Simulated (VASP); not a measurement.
# GaCu3 (Pm-3m) in VASP: notebook

Runs on GaCu3. Level: r2SCAN. Tasks: single point.

Everything below comes from runs of VASP 6.6.1. Logs are shortened: lines on timing, memory, paths and dates and some standing lists are left out, and cuts for length are marked.

## 1. The cell of the first run

Symmetry: Pm-3m, No. 221, cubic system. The conventional cell has a = 3.645 Å, b = 3.645 Å, c = 3.645 Å, α = 90.00°, β = 90.00°, γ = 90.00°. Ga (site symmetry m-3m) has 12 Cu at 2.58 Å within 3.4 Å. Cu (site symmetry 4/mmm) has 4 Ga at 2.58 Å and 8 Cu at 2.58 Å within 3.4 Å.

## 2. Single point, r2SCAN

Input file POSCAR:

```
GaCu3
1.0
    3.6453948600      0.0000000000      0.0000000000
    0.0000000000      3.6453948600      0.0000000000
    0.0000000000      0.0000000000      3.6453948600
Ga Cu
1 3
Direct
    0.0000000000      0.0000000000      0.0000000000
    0.5000000000      0.0000000000      0.5000000000
    0.5000000000      0.5000000000      0.0000000000
    0.0000000000      0.5000000000      0.5000000000
```

Input file INCAR.step1:

```
ALGO     = Normal         # electronic algorithm
EDIFF    = 1E-4           # SCF threshold, eV
ENCUT    = 520            # plane-wave cutoff, eV
GGA      = PE             # functional
ISMEAR   = 0              # smearing method
LASPH    = T              # aspherical terms in the spheres
LCHARG   = F              # write CHGCAR
LREAL    = F              # projectors in reciprocal space
LWAVE    = T              # write WAVECAR
NBANDS   = 31             # bands
NELM     = 80             # most SCF steps
PREC     = Accurate       # precision mode
SIGMA    = 0.1            # smearing width, eV
```

Input file INCAR.step2:

```
ALGO     = Normal         # electronic algorithm
EDIFF    = 1E-6           # SCF threshold, eV
ENCUT    = 520            # plane-wave cutoff, eV
ISIF     = 2              # what is computed and relaxed
ISMEAR   = 0              # smearing method
ISTART   = 1            
LASPH    = T              # aspherical terms in the spheres
LCHARG   = F              # write CHGCAR
LMIXTAU  = T            
LREAL    = F              # projectors in reciprocal space
LWAVE    = F              # write WAVECAR
METAGGA  = R2SCAN         # meta-GGA
NBANDS   = 31             # bands
NELM     = 80             # most SCF steps
PREC     = Accurate       # precision mode
SIGMA    = 0.1            # smearing width, eV
```

Input file KPOINTS:

```
k-points
0
Gamma
  1 1 1
```

Potentials or basis: VASP PAW PBE potentials, release 64 (Ga_d, Cu).

Launch:

```console
$ cat potpaw_PBE.64/Ga_d/POTCAR potpaw_PBE.64/Cu/POTCAR > POTCAR
$ cp INCAR.step1 INCAR
$ mpirun -np 1 vasp_gam > vasp.out
$ cp INCAR.step2 INCAR
$ mpirun -np 1 vasp_gam > vasp.out
```

OUTCAR:

```text
EDIFF = 1E-6
   ENCUT = 520
   ISIF = 2
   ISMEAR = 0
   ISTART = 1
   LASPH = T
   LREAL = F
   METAGGA = R2SCAN
   NELM = 80
   PREC = Accurate

 ion  position               nearest neighbor table
   1  0.000  0.000  0.000-   2 2.58   3 2.58   4 2.58   2 2.58   4 2.58   3 2.58   4 2.58   4 2.58
                             2 2.58   3 2.58   2 2.58   3 2.58
   2  0.500  0.000  0.500-   1 2.58   3 2.58   4 2.58   1 2.58   3 2.58   3 2.58   4 2.58   3 2.58
                             1 2.58   4 2.58   1 2.58   4 2.58
   3  0.500  0.500  0.000-   1 2.58   2 2.58   4 2.58   2 2.58   4 2.58   1 2.58   2 2.58   2 2.58
                             1 2.58   4 2.58   4 2.58   1 2.58
   4  0.000  0.500  0.500-   1 2.58   2 2.58   3 2.58   1 2.58   3 2.58   1 2.58   2 2.58   1 2.58
                             2 2.58   3 2.58   3 2.58   2 2.58

  LATTYP: Found a simple cubic cell.
 ALAT       =     3.6453948600

  Lattice vectors:

 A1 = (   3.6453948600,   0.0000000000,   0.0000000000)
 A2 = (   0.0000000000,   3.6453948600,   0.0000000000)
 A3 = (   0.0000000000,   0.0000000000,   3.6453948600)

Analysis of symmetry for initial positions (statically):
=====================================================================
 Subroutine PRICEL returns:
 Original cell was already a primitive cell.

 Routine SETGRP: Setting up the symmetry group for a
 simple cubic supercell.

 Subroutine GETGRP returns: Found 48 space group operations
 (whereof 48 operations were pure point group operations)
 out of a pool of 48 trial point group operations.

The static configuration has the point symmetry O_h .

Analysis of symmetry for dynamics (positions and initial velocities):
=====================================================================
 Subroutine PRICEL returns:
 Original cell was already a primitive cell.

 Routine SETGRP: Setting up the symmetry group for a
 simple cubic supercell.

 Subroutine GETGRP returns: Found 48 space group operations
 (whereof 48 operations were pure point group operations)
 out of a pool of 48 trial point group operations.

The dynamic configuration has the point symmetry O_h .

 Subroutine INISYM returns: Found 48 space group operations
 (whereof 48 operations are pure point group operations),
 and found     1 'primitive' translations

----------------------------------------------------------------------------------------

                                     Primitive cell

  volume of cell :      48.4433

  direct lattice vectors                    reciprocal lattice vectors
     3.645394860  0.000000000  0.000000000     0.274318706  0.000000000  0.000000000
     0.000000000  3.645394860  0.000000000     0.000000000  0.274318706  0.000000000
     0.000000000  0.000000000  3.645394860     0.000000000  0.000000000  0.274318706

  length of vectors
     3.645394860  3.645394860  3.645394860     0.274318706  0.274318706  0.274318706

  position of ions in fractional coordinates (direct lattice)
     0.000000000  0.000000000  0.000000000
     0.500000000  0.000000000  0.500000000
     0.500000000  0.500000000  0.000000000
     0.000000000  0.500000000  0.500000000

  ion indices of the primitive-cell ions
   primitive index   ion index
                 1           1
                 2           2
                 3           3
                 4           4

----------------------------------------------------------------------------------------

 KPOINTS: k-points

Automatic generation of k-mesh.
 Grid dimensions read from file:
 generate k-points for:    1    1    1

 Generating k-lattice:

  Cartesian coordinates                     Fractional coordinates (reciprocal lattice)
     0.274318706  0.000000000  0.000000000     1.000000000  0.000000000  0.000000000
     0.000000000  0.274318706  0.000000000     0.000000000  1.000000000  0.000000000
     0.000000000  0.000000000  0.274318706     0.000000000  0.000000000  1.000000000

  Length of vectors
     0.274318706  0.274318706  0.274318706

  Shift w.r.t. Gamma in fractional coordinates (k-lattice)
     0.000000000  0.000000000  0.000000000

 Subroutine IBZKPT returns following result:
 ===========================================

 Found      1 irreducible k-points:

 Following reciprocal coordinates:
            Coordinates               Weight
  0.000000  0.000000  0.000000      1.000000
   k-points           NKPTS =      1   k-points in BZ     NKDIM =      1   number of bands    NBANDS=     31
   number of dos      NEDOS =    301   number of ions     NIONS =      4
   total plane-waves  NPLWV =  21952
   dimension x,y,z NGX =    28 NGY =   28 NGZ =   28
   dimension x,y,z NGXF=    56 NGYF=   56 NGZF=   56
   ions per type =               1   3
   NGX,Y,Z   is equivalent  to a cutoff of  12.77, 12.77, 12.77 a.u.
   NGXF,Y,Z  is equivalent  to a cutoff of  25.54, 25.54, 25.54 a.u.
 SYSTEM =  unknown system
   PREC   = accura    normal or accurate (medium, high low for compatibility)
   ISTART =      1    job   : 0-new  1-cont  2-samecut
   ICHARG =      0    charge: 1-file 2-atom 10-const
   ISPIN  =      1    spin polarized calculation?
   LNONCOLLINEAR =      F non collinear calculations
   LSORBIT =      F    spin-orbit coupling
   LASPH  =      T    aspherical Exc in radial PAW
   ENCUT  =  520.0 eV  38.22 Ry    6.18 a.u.   6.78  6.78  6.78*2*pi/ulx,y,z
   NELM   =     80;   NELMIN=  2; NELMDL=  0     # of ELM steps
   EDIFF  = 0.1E-05   stopping-criterion for ELM
   LREAL  =      F    real-space projection
   EDIFFG = 0.1E-04   stopping-criterion for IOM
   NSW    =      0    number of steps for IOM
   IBRION =     -1    ionic relax: 0-MD 1-quasi-New 2-CG
   NFREE  =      0    steps in history (QN), initial steepest desc. (CG)
   ISIF   =      2    stress and relaxation
   ISYM   =      2    0-nonsym 1-usesym 2-fastsym
   POTIM  = 0.5000    time-step for ionic-motion
   TEBEG  =    0.0;   TEEND  =   0.0 temperature during run
   PSTRESS=    0.0 pullay stress
   NELECT =      46.0000    total number of electrons
   NUPDOWN=      -1.0000    fix difference up-down
   EMIN   =  10.00;   EMAX   =-10.00  energy-range for DOS
   EFERMI =   0.00;   METHOD = LEGACY
   ISMEAR =     0;   SIGMA  =   0.10  broadening in eV -4-tet -1-fermi 0-gaus
   EFERMI_NEDOS =   21; number of points for ismear=-14 and -15
   IALGO  =     38    algorithm
   IMIX   =      4    mixing-type and parameters
     AMIX     =   0.40;   BMIX     =  1.00
     AMIX_MAG =   1.60;   BMIX_MAG =  1.00
  volume/ion in A,a.u.               =      12.11        81.73
  Fermi-wavevector in a.u.,A,eV,Ry     =   1.609099  3.040757 35.228215  2.589201
  Thomas-Fermi vector in A             =   2.704863
   LORBIT       =      0    0 simple, 1 ext, 2 COOP (PROOUT), +10 PAW based schemes
   METAGGA = R2SCAN    functional components
   LHFCALC =     F    Hartree Fock is set to
   AEXX    =    0.0000 exact exchange contribution
   IVDW    =     0    specifies the selected vdW correction
   LEPSILON=     F    determine dielectric tensor
   LRPA    =     F    only Hartree local field effects (RPA)
 non-spin polarized calculation
 Gauss-broadening in eV      SIGMA  =   0.10
  energy-cutoff  :      520.00
  volume of cell :       48.44
 maximum number of plane-waves:       655
 NGX is ok and might be reduce to    28
   NGX = 13   NGY = 13   NGZ = 13

 number of electron      46.0000007 magnetization

 Free energy of the ion-electron system (eV)
  ---------------------------------------------------
  ext. energy  EPLUGINS =         0.00000000
  ---------------------------------------------------
  free energy    TOTEN  =       -36.09525303 eV

  energy without entropy =      -35.94099071  energy(sigma->0) =      -36.01812187

 E-fermi :   7.7115     XC(G=0): -13.8158

 val. band max:        7.6810786817   @ k =   0.0000   0.0000   0.0000
 cond. band min:      12.4396808286   @ k =   0.0000   0.0000   0.0000
 fundamental gap:      4.7586021468
 Fermi energy:         7.7115356820

 k-point     1 :       0.0000    0.0000    0.0000
  band No.  band energies     occupation
      1      -7.2363      2.00000
      2      -7.2363      2.00000
      3      -7.1886      2.00000
      4      -7.1886      2.00000
      5      -7.1886      2.00000
      6      -3.3502      2.00000
[... 23 lines left out ...]
     30      19.0430      0.00000
     31      20.7035      0.00000

------------------------ aborting loop because EDIFF is reached ----------------------------------------

  FORCE on cell =-STRESS in cart. coord.  units (eV):
  Direction    XX          YY          ZZ          XY          YZ          ZX
  --------------------------------------------------------------------------------------
  -------------------------------------------------------------------------------------
  Total        5.9464577      5.9464577      5.9464577     -0.0000000      0.0000000     -0.0000000
  in kB      196.6686731    196.6686731    196.6686731     -0.0000000      0.0000000     -0.0000000
  external PRESSURE =     196.6686731 kB  Pullay stress =       0.0000000 kB

 VOLUME and BASIS-vectors are now :
 -----------------------------------------------------------------------------
  energy-cutoff  :      520.00
  volume of cell :       48.44
      direct lattice vectors                 reciprocal lattice vectors
     3.645394860  0.000000000  0.000000000     0.274318706  0.000000000  0.000000000
     0.000000000  3.645394860  0.000000000     0.000000000  0.274318706  0.000000000
     0.000000000  0.000000000  3.645394860     0.000000000  0.000000000  0.274318706

 POSITION                                       TOTAL-FORCE (eV/Angst)
 -----------------------------------------------------------------------------------
      0.00000      0.00000      0.00000         0.000000      0.000000      0.000000
      1.82270      0.00000      1.82270         0.000000      0.000000      0.000000
      1.82270      1.82270      0.00000         0.000000      0.000000      0.000000
      0.00000      1.82270      1.82270         0.000000      0.000000      0.000000
 -----------------------------------------------------------------------------------
    total drift:                                0.000000      0.000000      0.000000

  FREE ENERGIE OF THE ION-ELECTRON SYSTEM (eV)
  ---------------------------------------------------
  free  energy   TOTEN  =       -36.0952530323 eV

  energy  without entropy=      -35.9409907125  energy(sigma->0) =      -36.01812187
```

It took 75 s on 1 thread of Intel Xeon 8259CL, shared host; peak memory 0.16 GiB.

What came out:

- Free energy: -36.0953 eV
- Pressure: 19.7 GPa
- Band gap on the k mesh: zero (filled and empty bands touch)

Caveat: the k points lie up to 1.72 Å⁻¹ apart, too coarse for converged energies, forces and pressures; the PAW data sets were made with another functional, which shifts forces and pressure a little.

## 3. Single point, r2SCAN

POSCAR is that of step 2.

Input file INCAR.step1:

```
SYSTEM = GaCu3
  PREC = Accurate
  ENCUT = 520
  ISMEAR = 0
  SIGMA = 0.1
  LREAL = .FALSE.
  LASPH = .TRUE.
  NELM = 80
  NBANDS = 31
  GGA = PE
  ALGO = Normal
  EDIFF = 1E-4
  LWAVE = .TRUE.
  LCHARG = .FALSE.
```

Input file INCAR.step2:

```
SYSTEM = GaCu3
  PREC = Accurate
  ENCUT = 520
  EDIFF = 1E-7
  ISMEAR = 0
  SIGMA = 0.1
  LREAL = .FALSE.
  LASPH = .TRUE.
  NELM = 80
  ALGO = Normal
  ISIF = 2
  LWAVE = .FALSE.
  LCHARG = .FALSE.
  METAGGA = R2SCAN
  LMIXTAU = .TRUE.
  NBANDS = 31
  ISTART = 1
```

Input file KPOINTS:

```
Automatic mesh
0
G
  2 2 2
  0 0 0
```

Potentials or basis: VASP PAW PBE potentials, release 64 (Ga_d, Cu).

Launch:

```console
$ cat potpaw_PBE.64/Ga_d/POTCAR potpaw_PBE.64/Cu/POTCAR > POTCAR
$ cp INCAR.step1 INCAR
$ mpirun -np 1 vasp_std > vasp.out
$ cp INCAR.step2 INCAR
$ mpirun -np 1 vasp_std > vasp.out
```

Wall time 2.2 min (1 thread of Intel Xeon 8259CL, shared host); peak memory 0.16 GiB.

The run converged. Its results:

```
Free energy            : -45.2276 eV
Pressure               : -1.5 GPa
Band gap on the k mesh : zero (bands 23 and 24 overlap by 4.98 eV)
```

Levels at points of the mesh, in eV from the Fermi level:
```csv
k point,band 20,band 21,band 22,band 23,band 24,band 25,band 26,band 27
"(0.00, 0.00, 0.00)",-1.31,-1.31,0.03,0.03,0.03,4.59,6.00,6.00
"(0.50, 0.00, 0.00)",-2.20,-1.76,-1.31,4.18,4.18,5.44,5.44,5.84
"(0.50, 0.50, 0.00)",-2.01,-1.89,-1.72,-0.54,-0.54,6.66,7.70,8.49
"(0.50, 0.50, 0.50)",-2.19,-1.51,-1.51,-1.51,-0.81,0.72,3.03,3.03
```

Caveat: the k points lie up to 0.86 Å⁻¹ apart, too coarse for converged energies and pressures of a metal; the PAW data sets were made with another functional, which shifts forces and pressure a little.

## 4. Single point, r2SCAN

POSCAR is that of step 3.

Input file INCAR.step1:

```
PREC = Accurate
ENCUT = 520
ISMEAR = 0
SIGMA = 0.1
LREAL = False
LASPH = True
NELM = 80
NBANDS = 31
GGA = PE
ALGO = Normal
EDIFF = 1E-4
LWAVE = True
LCHARG = False
```

Input file INCAR.step2:

```
PREC = Accurate
ENCUT = 520
EDIFF = 1E-6
ISMEAR = 0
SIGMA = 0.1
LREAL = False
LASPH = True
NELM = 80
ALGO = Normal
ISIF = 2
LWAVE = False
LCHARG = False
METAGGA = R2SCAN
LMIXTAU = True
NBANDS = 31
ISTART = 1
```

Input file KPOINTS:

```
regular mesh
0
Gamma
  4 4 4
```

Launch:

```console
$ cat potpaw_PBE.64/Ga_d/POTCAR potpaw_PBE.64/Cu/POTCAR > POTCAR
$ cp INCAR.step1 INCAR
$ mpirun -np 1 vasp_std > vasp.out
$ cp INCAR.step2 INCAR
$ mpirun -np 1 vasp_std > vasp.out
```

It took 2.6 min on 1 thread of Intel Xeon 8259CL, shared host; peak memory 0.17 GiB.

Results (log left out):

```yaml
Free_energy: -44.3080 eV
Pressure: 0.9 GPa
Band_gap_on_the_k_mesh: zero (bands 23 and 24 overlap by 5.25 eV)
```

Levels at points of the mesh, in eV from the Fermi level:
| k point | band 20 | band 21 | band 22 | band 23 | band 24 | band 25 | band 26 | band 27 |
| --- | --- | --- | --- | --- | --- | --- | --- | --- |
| (0.00, 0.00, 0.00) | -2.29 | -2.29 | -0.65 | -0.65 | -0.65 | 3.84 | 5.26 | 5.26 |
| (0.50, 0.00, 0.00) | -3.10 | -2.74 | -2.29 | 3.51 | 3.51 | 4.63 | 4.63 | 5.17 |
| (0.50, 0.50, 0.00) | -2.98 | -2.79 | -2.56 | -1.45 | -1.45 | 6.04 | 7.10 | 7.75 |
| (0.50, 0.50, 0.50) | -3.07 | -2.45 | -2.45 | -2.45 | -1.72 | 0.00 | 2.18 | 2.18 |

Caveat: the k points lie up to 0.43 Å⁻¹ apart, too coarse for converged energies and pressures of a metal; the PAW data sets were made with another functional, which shifts forces and pressure a little.

## 5. Single point, r2SCAN

POSCAR is that of step 4.

Input file INCAR.step1:

```
PREC     = Accurate       # precision mode
ENCUT    = 520            # plane-wave cutoff, eV
ISMEAR   = 0              # smearing method
SIGMA    = 0.1            # smearing width, eV
LREAL    = F              # projectors in reciprocal space
LASPH    = T              # aspherical terms in the spheres
NELM     = 60             # most SCF steps
NBANDS   = 31             # bands
GGA      = PE             # functional
ALGO     = Normal         # electronic algorithm
EDIFF    = 1E-4           # SCF threshold, eV
LWAVE    = T              # write WAVECAR
LCHARG   = F              # write CHGCAR
```

Input file INCAR.step2:

```
PREC     = Accurate       # precision mode
ENCUT    = 520            # plane-wave cutoff, eV
EDIFF    = 1E-6           # SCF threshold, eV
ISMEAR   = 0              # smearing method
SIGMA    = 0.1            # smearing width, eV
LREAL    = F              # projectors in reciprocal space
LASPH    = T              # aspherical terms in the spheres
NELM     = 60             # most SCF steps
ALGO     = Normal         # electronic algorithm
ISIF     = 2              # what is computed and relaxed
LWAVE    = F              # write WAVECAR
LCHARG   = F              # write CHGCAR
METAGGA  = R2SCAN         # meta-GGA
LMIXTAU  = T            
NBANDS   = 31             # bands
ISTART   = 1
```

Input file KPOINTS:

```
Automatic mesh
0
Gamma
  6 6 6
```

Launch:

```console
$ cat potpaw_PBE.64/Ga_d/POTCAR potpaw_PBE.64/Cu/POTCAR > POTCAR
$ cp INCAR.step1 INCAR
$ mpirun -np 1 vasp_std > vasp.out
$ cp INCAR.step2 INCAR
$ mpirun -np 1 vasp_std > vasp.out
```

Run time: 3.4 min. Hardware: 1 thread of Intel Xeon 8259CL, shared host; peak memory 0.18 GiB.

Results (log left out):

```
Free energy            : -44.3195 eV
Pressure               : 0.8 GPa
Band gap on the k mesh : zero (bands 23 and 24 overlap by 5.46 eV)
```

Levels at points of the mesh, in eV from the Fermi level:
| k point | band 20 | band 21 | band 22 | band 23 | band 24 | band 25 | band 26 | band 27 |
| --- | --- | --- | --- | --- | --- | --- | --- | --- |
| (0.00, 0.00, 0.00) | -2.18 | -2.18 | -0.60 | -0.60 | -0.60 | 3.91 | 5.32 | 5.32 |
| (0.50, 0.00, 0.00) | -3.04 | -2.64 | -2.18 | 3.54 | 3.54 | 4.72 | 4.72 | 5.21 |
| (0.50, 0.50, 0.00) | -2.88 | -2.70 | -2.51 | -1.37 | -1.37 | 6.05 | 7.13 | 7.81 |
| (0.50, 0.50, 0.50) | -3.02 | -2.37 | -2.37 | -2.37 | -1.58 | 0.02 | 2.26 | 2.26 |

Caveat: the PAW data sets were made with another functional, which shifts forces and pressure a little.

## 6. Single point, r2SCAN

POSCAR is that of step 5.

Input file INCAR.step1:

```
SYSTEM = GaCu3
ALGO = Normal ; EDIFF = 1E-4
ENCUT = 520 ; GGA = PE
ISMEAR = 0 ; LASPH = .TRUE.
LCHARG = .FALSE. ; LREAL = .FALSE.
LWAVE = .TRUE. ; NBANDS = 31
NELM = 100 ; PREC = Accurate
SIGMA = 0.1
```

Input file INCAR.step2:

```
SYSTEM = GaCu3
ALGO = Normal ; EDIFF = 1E-6
ENCUT = 520 ; ISIF = 2
ISMEAR = 0 ; ISTART = 1
LASPH = .TRUE. ; LCHARG = .FALSE.
LMIXTAU = .TRUE. ; LREAL = .FALSE.
LWAVE = .FALSE. ; METAGGA = R2SCAN
NBANDS = 31 ; NELM = 100
PREC = Accurate ; SIGMA = 0.1
```

Input file KPOINTS:

```
Automatic mesh
0
Gamma
  6 6 6
  0.5 0.5 0.5
```

Potentials or basis: VASP PAW PBE potentials, release 64 (Ga_d, Cu).

Launch:

```console
$ cat potpaw_PBE.64/Ga_d/POTCAR potpaw_PBE.64/Cu/POTCAR > POTCAR
$ cp INCAR.step1 INCAR
$ mpirun -np 1 vasp_std > vasp.out
$ cp INCAR.step2 INCAR
$ mpirun -np 1 vasp_std > vasp.out
```

Wall time 2.8 min (1 thread of Intel Xeon 8259CL, shared host); peak memory 0.17 GiB.

The run converged. Its results:

```yaml
Free_energy: -44.2714 eV
Pressure: 1.0 GPa
Band_gap_on_the_k_mesh: zero (bands 23 and 24 overlap by 3.81 eV)
```

Levels at points of the mesh, in eV from the Fermi level:
```csv
k point,band 19,band 20,band 21,band 22,band 23,band 24,band 25,band 26,band 27,band 28
"(0.08, 0.08, 0.08)",-2.27,-2.27,-1.99,-0.57,-0.29,-0.29,5.08,6.30,6.30,9.35
```

Caveat: the PAW data sets were made with another functional, which shifts forces and pressure a little.

## 7. Overview

| k mesh | gap on the mesh (eV) | pressure (GPa) |
| --- | --- | --- |
| 1 × 1 × 1 | none | 19.7 |
| 2 × 2 × 2 | none | -1.5 |
| 4 × 4 × 4 | none | 0.9 |
| 6 × 6 × 6 | none | 0.8 |
| 6 × 6 × 6, shifted | none | 1.0 |

Alike in all rows: task single point; level r2SCAN; potentials or basis VASP PAW PBE potentials, release 64 (Ga_d, Cu); no spin polarisation; cell as given; cutoff (eV) 520; smearing gaussian 0.1 eV.

Caveats: some runs use coarse meshes; the PAW data sets were made with another functional, which shifts forces and pressure a little.

Absolute energies hang on the potentials; compare differences alone.

The gap in the log of VASP goes by the Fermi energy; the results here count the filled bands.